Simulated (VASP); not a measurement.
# MgZn3 (P-6m2) in VASP: single point with PBEsol

Aim: the single point of MgZn3 with PBEsol.

Everything below comes from runs of VASP 6.6.1. Logs are shortened: lines on timing, memory, paths and dates and some standing lists are left out, and cuts for length are marked.

**1. The cell of the first run**

The structure is hexagonal, space group P-6m2 (No. 187). The conventional cell has a = 2.977 Å, b = 2.977 Å, c = 8.779 Å, α = 90.00°, β = 90.00°, γ = 120.00°. Mg (site symmetry -6m2) has 6 Zn at 2.86 Å and 6 Mg at 2.98 Å within 3.8 Å. Within 3.6 Å of Zn (site symmetry -6m2) lie 12 Zn at 2.72 to 2.98 Å. Zn (site symmetry 3m) has 9 Zn at 2.72 to 2.98 Å and 3 Mg at 2.86 Å within 3.6 Å.

**2. Single point, PBEsol**

The input, INCAR:

```
PREC = Accurate
ENCUT = 600
EDIFF = 1E-6
ISMEAR = 1
SIGMA = 0.05
LREAL = F
LASPH = T
NELM = 120
ALGO = Normal
ISIF = 2
LWAVE = F
LCHARG = F
GGA = PS
NBANDS = 27
GGA_COMPAT = F
```

The input, KPOINTS:

```
regular mesh
0
Gamma
  8 8 3
```

The input, POSCAR:

```
MgZn3
1.0
    2.9772100000      0.0000000000      0.0000000000
   -1.4886050000      2.5783390000      0.0000000000
    0.0000000000      0.0000000000      8.7786030000
Mg Zn
1 3
Direct
    0.6666666667      0.3333333333      0.5000000000
    0.6666666667      0.3333333333      0.0000000000
    0.0000000000      0.0000000000      0.7598330000
    0.0000000000      0.0000000000      0.2401670000
```

Potentials or basis: VASP PAW PBE potentials, release 64 (Mg, Zn).

On the command line:

```bash
$ cat potpaw_PBE.64/Mg/POTCAR potpaw_PBE.64/Zn/POTCAR > POTCAR
$ mpirun -np 1 vasp_std > vasp.out
```

OUTCAR:

```text
PREC = Accurate
   ENCUT = 600
   EDIFF = 1E-6
   ISMEAR = 1
   LREAL = F
   LASPH = T
   NELM = 120
   ISIF = 2
   GGA = PS

 ion  position               nearest neighbor table
   1  0.667  0.333  0.500-   3 2.86   4 2.86   3 2.86   4 2.86   3 2.86   4 2.86
   2  0.667  0.333  0.000-   3 2.72   4 2.72   3 2.72   4 2.72   3 2.72   4 2.72
   3  0.000  0.000  0.760-   2 2.72   2 2.72   2 2.72   1 2.86   1 2.86   1 2.86
   4  0.000  0.000  0.240-   2 2.72   2 2.72   2 2.72   1 2.86   1 2.86   1 2.86

  LATTYP: Found a hexagonal cell.
 ALAT       =     2.9772100000
 C/A-ratio  =     2.9486005354

  Lattice vectors:

 A1 = (   2.9772100000,   0.0000000000,   0.0000000000)
 A2 = (  -1.4886050000,   2.5783390000,   0.0000000000)
 A3 = (   0.0000000000,   0.0000000000,   8.7786030000)

Analysis of symmetry for initial positions (statically):
=====================================================================
 Subroutine PRICEL returns:
 Original cell was already a primitive cell.

 Routine SETGRP: Setting up the symmetry group for a
 hexagonal supercell.

 Subroutine GETGRP returns: Found 12 space group operations
 (whereof 12 operations were pure point group operations)
 out of a pool of 24 trial point group operations.

The static configuration has the point symmetry D_3h.

Analysis of symmetry for dynamics (positions and initial velocities):
=====================================================================
 Subroutine PRICEL returns:
 Original cell was already a primitive cell.

 Routine SETGRP: Setting up the symmetry group for a
 hexagonal supercell.

 Subroutine GETGRP returns: Found 12 space group operations
 (whereof 12 operations were pure point group operations)
 out of a pool of 24 trial point group operations.

The dynamic configuration has the point symmetry D_3h.

 Subroutine INISYM returns: Found 12 space group operations
 (whereof 12 operations are pure point group operations),
 and found     1 'primitive' translations

----------------------------------------------------------------------------------------

                                     Primitive cell

  volume of cell :      67.3868

  direct lattice vectors                    reciprocal lattice vectors
     2.977210000  0.000000000  0.000000000     0.335884939  0.193923297  0.000000000
    -1.488605000  2.578339000  0.000000000     0.000000000  0.387846594  0.000000000
     0.000000000  0.000000000  8.778603000     0.000000000  0.000000000  0.113913341

  length of vectors
     2.977210000  2.977209574  8.778603000     0.387846539  0.387846594  0.113913341

  position of ions in fractional coordinates (direct lattice)
     0.666666667  0.333333333  0.500000000
     0.666666667  0.333333333  0.000000000
     0.000000000  0.000000000  0.759833000
     0.000000000  0.000000000  0.240167000

  ion indices of the primitive-cell ions
   primitive index   ion index
                 1           1
                 2           2
                 3           3
                 4           4

----------------------------------------------------------------------------------------

 KPOINTS: regular mesh

Automatic generation of k-mesh.
 Grid dimensions read from file:
 generate k-points for:    8    8    3

 Generating k-lattice:

  Cartesian coordinates                     Fractional coordinates (reciprocal lattice)
     0.041985617  0.024240412  0.000000000     0.125000000  0.000000000  0.000000000
     0.000000000  0.048480824  0.000000000     0.000000000  0.125000000  0.000000000
     0.000000000  0.000000000  0.037971114     0.000000000  0.000000000  0.333333333

  Length of vectors
     0.048480817  0.048480824  0.037971114

  Shift w.r.t. Gamma in fractional coordinates (k-lattice)
     0.000000000  0.000000000  0.000000000

 Subroutine IBZKPT returns following result:
 ===========================================

 Found     20 irreducible k-points:

 Following reciprocal coordinates:
            Coordinates               Weight
  0.000000  0.000000  0.000000      1.000000
  0.125000  0.000000  0.000000      6.000000
  0.250000  0.000000  0.000000      6.000000
  0.375000  0.000000  0.000000      6.000000
  0.500000  0.000000  0.000000      3.000000
  0.125000  0.125000  0.000000      6.000000
[... 12 lines left out ...]
  0.250000  0.250000  0.333333     12.000000
  0.375000  0.250000  0.333333     12.000000
   k-points           NKPTS =     20   k-points in BZ     NKDIM =     20   number of bands    NBANDS=     27
   number of dos      NEDOS =    301   number of ions     NIONS =      4
   total plane-waves  NPLWV =  40320
   dimension x,y,z NGX =    24 NGY =   24 NGZ =   70
   dimension x,y,z NGXF=    48 NGYF=   48 NGZF=  140
   ions per type =               1   3
   NGX,Y,Z   is equivalent  to a cutoff of  13.40, 13.40, 13.26 a.u.
   NGXF,Y,Z  is equivalent  to a cutoff of  26.80, 26.80, 26.51 a.u.
 SYSTEM =  unknown system
   PREC   = accura    normal or accurate (medium, high low for compatibility)
   ISTART =      0    job   : 0-new  1-cont  2-samecut
   ICHARG =      2    charge: 1-file 2-atom 10-const
   ISPIN  =      1    spin polarized calculation?
   LNONCOLLINEAR =      F non collinear calculations
   LSORBIT =      F    spin-orbit coupling
   LASPH  =      T    aspherical Exc in radial PAW
   ENCUT  =  600.0 eV  44.10 Ry    6.64 a.u.   5.95  5.95 17.53*2*pi/ulx,y,z
   NELM   =    120;   NELMIN=  2; NELMDL= -5     # of ELM steps
   EDIFF  = 0.1E-05   stopping-criterion for ELM
   LREAL  =      F    real-space projection
   EDIFFG = 0.1E-04   stopping-criterion for IOM
   NSW    =      0    number of steps for IOM
   IBRION =     -1    ionic relax: 0-MD 1-quasi-New 2-CG
   NFREE  =      0    steps in history (QN), initial steepest desc. (CG)
   ISIF   =      2    stress and relaxation
   ISYM   =      2    0-nonsym 1-usesym 2-fastsym
   POTIM  = 0.5000    time-step for ionic-motion
   TEBEG  =    0.0;   TEEND  =   0.0 temperature during run
   PSTRESS=    0.0 pullay stress
   NELECT =      38.0000    total number of electrons
   NUPDOWN=      -1.0000    fix difference up-down
   EMIN   =  10.00;   EMAX   =-10.00  energy-range for DOS
   EFERMI =   0.00;   METHOD = LEGACY
   ISMEAR =     1;   SIGMA  =   0.05  broadening in eV -4-tet -1-fermi 0-gaus
   EFERMI_NEDOS =   21; number of points for ismear=-14 and -15
   IALGO  =     38    algorithm
   IMIX   =      4    mixing-type and parameters
     AMIX     =   0.40;   BMIX     =  1.00
     AMIX_MAG =   1.60;   BMIX_MAG =  1.00
  volume/ion in A,a.u.               =      16.85       113.69
  Fermi-wavevector in a.u.,A,eV,Ry     =   1.352522  2.555896 24.889359  1.829316
  Thomas-Fermi vector in A             =   2.479854
   LORBIT       =      0    0 simple, 1 ext, 2 COOP (PROOUT), +10 PAW based schemes
   GGA     = PS    functional components
   LHFCALC =     F    Hartree Fock is set to
   AEXX    =    0.0000 exact exchange contribution
   IVDW    =     0    specifies the selected vdW correction
   LEPSILON=     F    determine dielectric tensor
   LRPA    =     F    only Hartree local field effects (RPA)
 non-spin polarized calculation
 Methfessel and Paxton  Order N= 1 SIGMA  =   0.05
  energy-cutoff  :      600.00
  volume of cell :       67.39
 maximum number of plane-waves:      2273
 NGX is ok and might be reduce to    24
   NGX = 11   NGY = 11   NGZ = 35

 number of electron      37.9999962 magnetization

 Free energy of the ion-electron system (eV)
  ---------------------------------------------------
  ext. energy  EPLUGINS =         0.00000000
  ---------------------------------------------------
  free energy    TOTEN  =        -6.33818012 eV

  energy without entropy =       -6.33717372  energy(sigma->0) =       -6.33784465

 E-fermi :   2.7671     XC(G=0): -10.7632

 val. band max:        2.7560935598   @ k =   0.2500   0.0000   0.0000
 cond. band min:       2.7719138300   @ k =   0.5000   0.0000   0.3333
 fundamental gap:      0.0158202702
 Fermi energy:         2.7671172338

 k-point     1 :       0.0000    0.0000    0.0000
  band No.  band energies     occupation
      1      -6.7235      2.00000
      2      -5.2136      2.00000
      3      -5.1829      2.00000
      4      -4.7424      2.00000
      5      -4.7424      2.00000
      6      -4.7057      2.00000
[... 19 lines left out ...]
     26      15.9897      0.00000
     27      16.3087      0.00000

 k-point     2 :       0.1250    0.0000    0.0000
  band No.  band energies     occupation
      1      -6.3727      2.00000
      2      -5.1203      2.00000
      3      -4.9847      2.00000
      4      -4.8022      2.00000
      5      -4.7658      2.00000
      6      -4.6925      2.00000
[... 19 lines left out ...]
     26      13.0642      0.00000
     27      14.8450      0.00000

 k-point     3 :       0.2500    0.0000    0.0000
  band No.  band energies     occupation
      1      -5.4970      2.00000
      2      -5.0366      2.00000
      3      -4.9763      2.00000
      4      -4.8361      2.00000
      5      -4.7345      2.00000
      6      -4.7035      2.00000
[... 19 lines left out ...]
     26      13.0407      0.00000
     27      13.1371      0.00000

 k-point     4 :       0.3750    0.0000    0.0000
  band No.  band energies     occupation
      1      -5.2009      2.00000
      2      -5.1188      2.00000
      3      -5.0728      2.00000
      4      -4.8184      2.00000
      5      -4.7868      2.00000
      6      -4.7432      2.00000
[... 19 lines left out ...]
     26      10.6969      0.00000
     27      11.8476      0.00000

 k-point     5 :       0.5000    0.0000    0.0000
  band No.  band energies     occupation
      1      -5.2134      2.00000
      2      -5.1768      2.00000
      3      -5.1113      2.00000
      4      -4.8620      2.00000
      5      -4.7918      2.00000
      6      -4.7623      2.00000
[... 19 lines left out ...]
     26       9.5170      0.00000
     27      11.4331      0.00000

 k-point     6 :       0.1250    0.1250    0.0000
  band No.  band energies     occupation
      1      -5.7332      2.00000
      2      -5.0225      2.00000
      3      -4.9040      2.00000
      4      -4.8514      2.00000
      5      -4.7354      2.00000
      6      -4.6952      2.00000
[... 324 lines left out ...]
      1      -5.1209      2.00000
      2      -5.0462      2.00000
      3      -5.0003      2.00000
      4      -4.8214      2.00000
      5      -4.7921      2.00000
      6      -4.7029      2.00000
[... 19 lines left out ...]
     26      10.2344      0.00000
     27      10.6524      0.00000

 k-point    18 :       0.3750    0.1250    0.3333
  band No.  band energies     occupation
      1      -5.1355      2.00000
      2      -5.1276      2.00000
      3      -5.0528      2.00000
      4      -4.8280      2.00000
      5      -4.7850      2.00000
      6      -4.7454      2.00000
[... 19 lines left out ...]
     26       9.3951      0.00000
     27      10.5700      0.00000

 k-point    19 :       0.2500    0.2500    0.3333
  band No.  band energies     occupation
      1      -5.0649      2.00000
      2      -5.0255      2.00000
      3      -4.9485      2.00000
      4      -4.8954      2.00000
      5      -4.7850      2.00000
      6      -4.6348      2.00000
[... 19 lines left out ...]
     26       8.6341      0.00000
     27       9.3159      0.00000

 k-point    20 :       0.3750    0.2500    0.3333
  band No.  band energies     occupation
      1      -5.0846      2.00000
      2      -5.0122      2.00000
      3      -4.9463      2.00000
      4      -4.9020      2.00000
      5      -4.7374      2.00000
      6      -4.6408      2.00000
[... 19 lines left out ...]
     26       7.3416      0.00000
     27       9.0635      0.00000

------------------------ aborting loop because EDIFF is reached ----------------------------------------

  FORCE on cell =-STRESS in cart. coord.  units (eV):
  Direction    XX          YY          ZZ          XY          YZ          ZX
  --------------------------------------------------------------------------------------
  -------------------------------------------------------------------------------------
  Total       -1.5668467     -1.5668461     -1.2363469      0.0000000      0.0000000      0.0000000
  in kB      -37.2530813    -37.2530671    -29.3951734      0.0000000      0.0000000      0.0000000
  external PRESSURE =     -34.6337739 kB  Pullay stress =       0.0000000 kB

 VOLUME and BASIS-vectors are now :
 -----------------------------------------------------------------------------
  energy-cutoff  :      600.00
  volume of cell :       67.39
      direct lattice vectors                 reciprocal lattice vectors
     2.977210000  0.000000000  0.000000000     0.335884939  0.193923297  0.000000000
    -1.488605000  2.578339000  0.000000000     0.000000000  0.387846594  0.000000000
     0.000000000  0.000000000  8.778603000     0.000000000  0.000000000  0.113913341

 POSITION                                       TOTAL-FORCE (eV/Angst)
 -----------------------------------------------------------------------------------
      1.48861      0.85945      4.38930         0.000000     -0.000000      0.000000
      1.48861      0.85945      0.00000         0.000000     -0.000000      0.000000
      0.00000      0.00000      6.67027        -0.000000      0.000000      0.106660
      0.00000      0.00000      2.10833         0.000000     -0.000000     -0.106660
 -----------------------------------------------------------------------------------
    total drift:                               -0.000000      0.000003      0.000000

  FREE ENERGIE OF THE ION-ELECTRON SYSTEM (eV)
  ---------------------------------------------------
  free  energy   TOTEN  =        -6.3381801195 eV

  energy  without entropy=       -6.3371737198  energy(sigma->0) =       -6.33784465
```

Run time: 29 s. Hardware: 1 thread of Intel Xeon 8481C, shared host; peak memory 0.21 GiB.

Results:

* Free energy: -6.3382 eV
* Pressure: -3.5 GPa
* Largest force: 0.107 eV/Å
* Band gap on the k mesh: zero (bands 19 and 20 overlap by 2.18 eV)

Forces in eV/Å, atoms in the order of the input:
```
Mg   0.000  0.000  0.000
Zn   0.000  0.000  0.000
Zn   0.000  0.000  0.107
Zn   0.000  0.000 -0.107
```

Caveat: the cell stands under tension; the PAW data sets were made with another functional, which shifts forces and pressure a little.
